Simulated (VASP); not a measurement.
# HfGeTe (P4/nmm) in VASP: single point with PBEsol

Aim: the single point of HfGeTe with PBEsol.

Everything below comes from runs of VASP 6.6.1. Logs are shortened: lines on timing, memory, paths and dates and some standing lists are left out, and cuts for length are marked.

## Step 1: The cell of the first run

It takes space group P4/nmm (No. 129, tetragonal). The conventional cell has a = 3.835 Å, b = 3.835 Å, c = 8.423 Å, α = 90.00°, β = 90.00°, γ = 90.00°. Hf (site symmetry 4mm) has 4 Ge at 2.79 Å and 5 Te at 2.95 to 3.19 Å and 4 Hf at 3.84 Å within 3.9 Å. Te (site symmetry 4mm) has 5 Hf at 2.95 to 3.19 Å and 8 Te at 3.38 to 3.84 Å and 4 Ge at 3.73 Å within 3.9 Å. Ge (site symmetry -4m2) has 8 Ge at 2.71 to 3.84 Å and 4 Hf at 2.79 Å and 4 Te at 3.73 Å within 3.9 Å.

## Step 2: Single point, PBEsol

The input, INCAR:

```
SYSTEM = HfGeTe
PREC = Accurate
ENCUT = 520
EDIFF = 1E-7
ISMEAR = -1
SIGMA = 0.1
LREAL = .False.
LASPH = .True.
NELM = 60
ALGO = Normal
ISIF = 2
LWAVE = .False.
LCHARG = .False.
GGA = PS
NBANDS = 39
```

The input, KPOINTS:

```
Automatic mesh
0
Gamma
  9 9 4
  0 0 0
```

The input, POSCAR:

```
HfGeTe
1.0
    3.8351127300      0.0000000000      0.0000000000
    0.0000000000      3.8351127300      0.0000000000
    0.0000000000      0.0000000000      8.4233742100
Hf Te Ge
2 2 2
Direct
    0.0000000000      0.5000000000      0.2410000000
    0.5000000000      0.0000000000      0.7590000000
    0.0000000000      0.5000000000      0.6200000000
    0.5000000000      0.0000000000      0.3800000000
    0.0000000000      0.0000000000      0.0000000000
    0.5000000000      0.5000000000      0.0000000000
```

Potentials or basis: VASP PAW PBE potentials, release 64 (Hf_pv, Te, Ge_d).

Launch:

```
cat potpaw_PBE.64/Hf_pv/POTCAR potpaw_PBE.64/Te/POTCAR potpaw_PBE.64/Ge_d/POTCAR > POTCAR
mpirun -np 1 vasp_std > vasp.out
```

OUTCAR:

```text
SYSTEM = HfGeTe
   PREC = Accurate
   ENCUT = 520
   EDIFF = 1E-7
   ISMEAR = -1
   LREAL = .False.
   LASPH = .True.
   NELM = 60
   ISIF = 2
   GGA = PS

 ion  position               nearest neighbor table
   1  0.000  0.500  0.241-   5 2.79   6 2.79   5 2.79   6 2.79   4 2.95   4 2.95   4 2.95   4 2.95
                             3 3.19
   2  0.500  0.000  0.759-   5 2.79   6 2.79   6 2.79   5 2.79   3 2.95   3 2.95   3 2.95   3 2.95
                             4 3.19
   3  0.000  0.500  0.620-   2 2.95   2 2.95   2 2.95   2 2.95   1 3.19   4 3.38   4 3.38   4 3.38
                             4 3.38
   4  0.500  0.000  0.380-   1 2.95   1 2.95   1 2.95   1 2.95   2 3.19   3 3.38   3 3.38   3 3.38
                             3 3.38
   5  0.000  0.000  0.000-   6 2.71   6 2.71   6 2.71   6 2.71   2 2.79   2 2.79   1 2.79   1 2.79

   6  0.500  0.500  0.000-   5 2.71   5 2.71   5 2.71   5 2.71   2 2.79   1 2.79   1 2.79   2 2.79

  LATTYP: Found a simple tetragonal cell.
 ALAT       =     3.8351127300
 C/A-ratio  =     2.1963824281

  Lattice vectors:

 A1 = (   3.8351127300,   0.0000000000,   0.0000000000)
 A2 = (   0.0000000000,   3.8351127300,   0.0000000000)
 A3 = (   0.0000000000,   0.0000000000,   8.4233742100)

Analysis of symmetry for initial positions (statically):
=====================================================================
 Subroutine PRICEL returns:
 Original cell was already a primitive cell.

 Routine SETGRP: Setting up the symmetry group for a
 simple tetragonal supercell.

 Subroutine GETGRP returns: Found 16 space group operations
 (whereof  8 operations were pure point group operations)
 out of a pool of 16 trial point group operations.

The static configuration has the point symmetry D_2d.
 The point group associated with its full space group is D_4h.

Analysis of symmetry for dynamics (positions and initial velocities):
=====================================================================
 Subroutine PRICEL returns:
 Original cell was already a primitive cell.

 Routine SETGRP: Setting up the symmetry group for a
 simple tetragonal supercell.

 Subroutine GETGRP returns: Found 16 space group operations
 (whereof  8 operations were pure point group operations)
 out of a pool of 16 trial point group operations.

The dynamic configuration has the point symmetry D_2d.
 The point group associated with its full space group is D_4h.

 Subroutine INISYM returns: Found 16 space group operations
 (whereof  8 operations are pure point group operations),
 and found     1 'primitive' translations

----------------------------------------------------------------------------------------

                                     Primitive cell

  volume of cell :     123.8917

  direct lattice vectors                    reciprocal lattice vectors
     3.835112730  0.000000000  0.000000000     0.260748528  0.000000000  0.000000000
     0.000000000  3.835112730  0.000000000     0.000000000  0.260748528  0.000000000
     0.000000000  0.000000000  8.423374210     0.000000000  0.000000000  0.118717271

  length of vectors
     3.835112730  3.835112730  8.423374210     0.260748528  0.260748528  0.118717271

  position of ions in fractional coordinates (direct lattice)
     0.000000000  0.500000000  0.241000000
     0.500000000  0.000000000  0.759000000
     0.000000000  0.500000000  0.620000000
     0.500000000  0.000000000  0.380000000
     0.000000000  0.000000000  0.000000000
     0.500000000  0.500000000  0.000000000

  ion indices of the primitive-cell ions
   primitive index   ion index
                 1           1
                 2           2
                 3           3
                 4           4
                 5           5
                 6           6

----------------------------------------------------------------------------------------

 KPOINTS: Automatic mesh

Automatic generation of k-mesh.
 Grid dimensions read from file:
 generate k-points for:    9    9    4

 Generating k-lattice:

  Cartesian coordinates                     Fractional coordinates (reciprocal lattice)
     0.028972059  0.000000000  0.000000000     0.111111111  0.000000000  0.000000000
     0.000000000  0.028972059  0.000000000     0.000000000  0.111111111  0.000000000
     0.000000000  0.000000000  0.029679318     0.000000000  0.000000000  0.250000000

  Length of vectors
     0.028972059  0.028972059  0.029679318

  Shift w.r.t. Gamma in fractional coordinates (k-lattice)
     0.000000000  0.000000000  0.000000000

 Subroutine IBZKPT returns following result:
 ===========================================

 Found     45 irreducible k-points:

 Following reciprocal coordinates:
            Coordinates               Weight
  0.000000  0.000000  0.000000      1.000000
  0.111111  0.000000  0.000000      4.000000
  0.222222  0.000000  0.000000      4.000000
  0.333333  0.000000  0.000000      4.000000
  0.444444  0.000000  0.000000      4.000000
  0.111111  0.111111  0.000000      4.000000
[... 16 lines left out ...]
  0.333333  0.111111  0.250000     16.000000
  0.444444  0.111111  0.250000     16.000000
 [... further k-points ...]
   k-points           NKPTS =     45   k-points in BZ     NKDIM =     45   number of bands    NBANDS=     39
   number of dos      NEDOS =    301   number of ions     NIONS =      6
   total plane-waves  NPLWV =  57600
   dimension x,y,z NGX =    30 NGY =   30 NGZ =   64
   dimension x,y,z NGXF=    60 NGYF=   60 NGZF=  128
   ions per type =               2   2   2
   NGX,Y,Z   is equivalent  to a cutoff of  13.00, 13.00, 12.63 a.u.
   NGXF,Y,Z  is equivalent  to a cutoff of  26.01, 26.01, 25.26 a.u.
 SYSTEM =  HfGeTe
   PREC   = accura    normal or accurate (medium, high low for compatibility)
   ISTART =      0    job   : 0-new  1-cont  2-samecut
   ICHARG =      2    charge: 1-file 2-atom 10-const
   ISPIN  =      1    spin polarized calculation?
   LNONCOLLINEAR =      F non collinear calculations
   LSORBIT =      F    spin-orbit coupling
   LASPH  =      T    aspherical Exc in radial PAW
   ENCUT  =  520.0 eV  38.22 Ry    6.18 a.u.   7.13  7.13 15.66*2*pi/ulx,y,z
   NELM   =     60;   NELMIN=  2; NELMDL= -5     # of ELM steps
   EDIFF  = 0.1E-06   stopping-criterion for ELM
   LREAL  =      F    real-space projection
   EDIFFG = 0.1E-05   stopping-criterion for IOM
   NSW    =      0    number of steps for IOM
   IBRION =     -1    ionic relax: 0-MD 1-quasi-New 2-CG
   NFREE  =      0    steps in history (QN), initial steepest desc. (CG)
   ISIF   =      2    stress and relaxation
   ISYM   =      2    0-nonsym 1-usesym 2-fastsym
   POTIM  = 0.5000    time-step for ionic-motion
   TEBEG  =    0.0;   TEEND  =   0.0 temperature during run
   PSTRESS=    0.0 pullay stress
   NELECT =      60.0000    total number of electrons
   NUPDOWN=      -1.0000    fix difference up-down
   EMIN   =  10.00;   EMAX   =-10.00  energy-range for DOS
   EFERMI =   0.00;   METHOD = LEGACY
   ISMEAR =    -1;   SIGMA  =   0.10  broadening in eV -4-tet -1-fermi 0-gaus
   EFERMI_NEDOS =   21; number of points for ismear=-14 and -15
   IALGO  =     38    algorithm
   IMIX   =      4    mixing-type and parameters
     AMIX     =   0.40;   BMIX     =  1.00
     AMIX_MAG =   1.60;   BMIX_MAG =  1.00
  volume/ion in A,a.u.               =      20.65       139.34
  Fermi-wavevector in a.u.,A,eV,Ry     =   1.285616  2.429461 22.487810  1.652807
  Thomas-Fermi vector in A             =   2.417739
   LORBIT       =      0    0 simple, 1 ext, 2 COOP (PROOUT), +10 PAW based schemes
   GGA     = PS    functional components
   LHFCALC =     F    Hartree Fock is set to
   AEXX    =    0.0000 exact exchange contribution
   IVDW    =     0    specifies the selected vdW correction
   LEPSILON=     F    determine dielectric tensor
   LRPA    =     F    only Hartree local field effects (RPA)
 non-spin polarized calculation
  energy-cutoff  :      520.00
  volume of cell :      123.89
 maximum number of plane-waves:      3366
 NGX is ok and might be reduce to    30
   NGX = 15   NGY = 15   NGZ = 31

 number of electron      59.9999995 magnetization

 Free energy of the ion-electron system (eV)
  ---------------------------------------------------
  ext. energy  EPLUGINS =         0.00000000
  ---------------------------------------------------
  free energy    TOTEN  =       -42.37861954 eV

  energy without entropy =      -42.33635453  energy(sigma->0) =      -42.35748704

 E-fermi :   7.9585     XC(G=0): -11.4167

 val. band max:        7.9123389299   @ k =   0.2222   0.1111   0.5000
 cond. band min:       7.9750514027   @ k =   0.0000   0.0000   0.2500
 fundamental gap:      0.0627124728
 Fermi energy:         7.9584980782

 k-point     1 :       0.0000    0.0000    0.0000
  band No.  band energies     occupation
      1     -23.2254      2.00000
      2     -23.2254      2.00000
      3     -23.2251      2.00000
      4     -23.2251      2.00000
      5     -23.2020      2.00000
      6     -23.1877      2.00000
[... 31 lines left out ...]
     38      12.3780      0.00000
     39      12.6987      0.00000

 k-point     2 :       0.1111    0.0000    0.0000
  band No.  band energies     occupation
      1     -23.2340      2.00000
      2     -23.2338      2.00000
      3     -23.2244      2.00000
      4     -23.2242      2.00000
      5     -23.2006      2.00000
      6     -23.1871      2.00000
[... 31 lines left out ...]
     38      12.1355      0.00000
     39      12.6483      0.00000

 k-point     3 :       0.2222    0.0000    0.0000
  band No.  band energies     occupation
      1     -23.2557      2.00000
      2     -23.2556      2.00000
      3     -23.2221      2.00000
      4     -23.2219      2.00000
      5     -23.1969      2.00000
      6     -23.1860      2.00000
[... 832 lines left out ...]
 k-point    23 :       0.3333    0.1111    0.2500
  band No.  band energies     occupation
      1     -23.2791      2.00000
      2     -23.2788      2.00000
      3     -23.2278      2.00000
      4     -23.2275      2.00000
      5     -23.1900      2.00000
      6     -23.1852      2.00000
[... 31 lines left out ...]
     38      11.4580      0.00000
     39      11.6881      0.00000

 k-point    24 :       0.4444    0.1111    0.2500
  band No.  band energies     occupation
      1     -23.2949      2.00000
      2     -23.2948      2.00000
      3     -23.2258      2.00000
      4     -23.2257      2.00000
      5     -23.1867      2.00000
      6     -23.1850      2.00000
[... 31 lines left out ...]
     38      11.2960      0.00000
     39      12.2446      0.00000

 [... further k-points ...]

------------------------ aborting loop because EDIFF is reached ----------------------------------------

  FORCE on cell =-STRESS in cart. coord.  units (eV):
  Direction    XX          YY          ZZ          XY          YZ          ZX
  --------------------------------------------------------------------------------------
  -------------------------------------------------------------------------------------
  Total        0.0999706      0.0999706      1.2521279      0.0000000      0.0000000     -0.0000000
  in kB        1.2928278      1.2928278     16.1926122      0.0000000      0.0000000     -0.0000000
  external PRESSURE =       6.2594226 kB  Pullay stress =       0.0000000 kB

 VOLUME and BASIS-vectors are now :
 -----------------------------------------------------------------------------
  energy-cutoff  :      520.00
  volume of cell :      123.89
      direct lattice vectors                 reciprocal lattice vectors
     3.835112730  0.000000000  0.000000000     0.260748528  0.000000000  0.000000000
     0.000000000  3.835112730  0.000000000     0.000000000  0.260748528  0.000000000
     0.000000000  0.000000000  8.423374210     0.000000000  0.000000000  0.118717271

 POSITION                                       TOTAL-FORCE (eV/Angst)
 -----------------------------------------------------------------------------------
      0.00000      1.91756      2.03003         0.000000      0.000000      0.782195
      1.91756      0.00000      6.39334        -0.000000     -0.000000     -0.782195
      0.00000      1.91756      5.22249        -0.000000     -0.000000      0.156122
      1.91756      0.00000      3.20088         0.000000     -0.000000     -0.156122
      0.00000      0.00000      0.00000        -0.000000     -0.000000     -0.000000
      1.91756      1.91756      0.00000        -0.000000      0.000000     -0.000000
 -----------------------------------------------------------------------------------
    total drift:                                0.000000      0.000000      0.000000

  FREE ENERGIE OF THE ION-ELECTRON SYSTEM (eV)
  ---------------------------------------------------
  free  energy   TOTEN  =       -42.3786195364 eV

  energy  without entropy=      -42.3363545336  energy(sigma->0) =      -42.35748704
```

It took 2.9 min on 1 thread of Intel Xeon Platinum 8375C at 2.90GHz (Ice Lake), shared host; peak memory 0.35 GiB.

Results:

```
Free energy            : -42.3786 eV
Pressure               : 0.6 GPa
Largest force          : 0.782 eV/Å
Band gap on the k mesh : zero (bands 30 and 31 overlap by 0.08 eV)
```

Forces in eV/Å, atoms in the order of the input:
```
Hf   0.000  0.000  0.782
Hf   0.000  0.000 -0.782
Te   0.000  0.000  0.156
Te   0.000  0.000 -0.156
Ge   0.000  0.000  0.000
Ge   0.000  0.000  0.000
```

Levels at points of the mesh, in eV from the Fermi level:
```tsv
k point	band 27	band 28	band 29	band 30	band 31	band 32	band 33	band 34
(0.00, 0.00, 0.00)	-2.14	-0.94	-0.94	-0.46	0.16	0.20	1.51	1.65
(0.00, 0.00, 0.50)	-2.22	-2.17	-0.80	-0.80	0.31	0.63	1.56	1.60
```

Caveat: the PAW data sets were made with another functional, which shifts forces and pressure a little; spin-orbit coupling is left out, which moves the levels of the heavy elements.
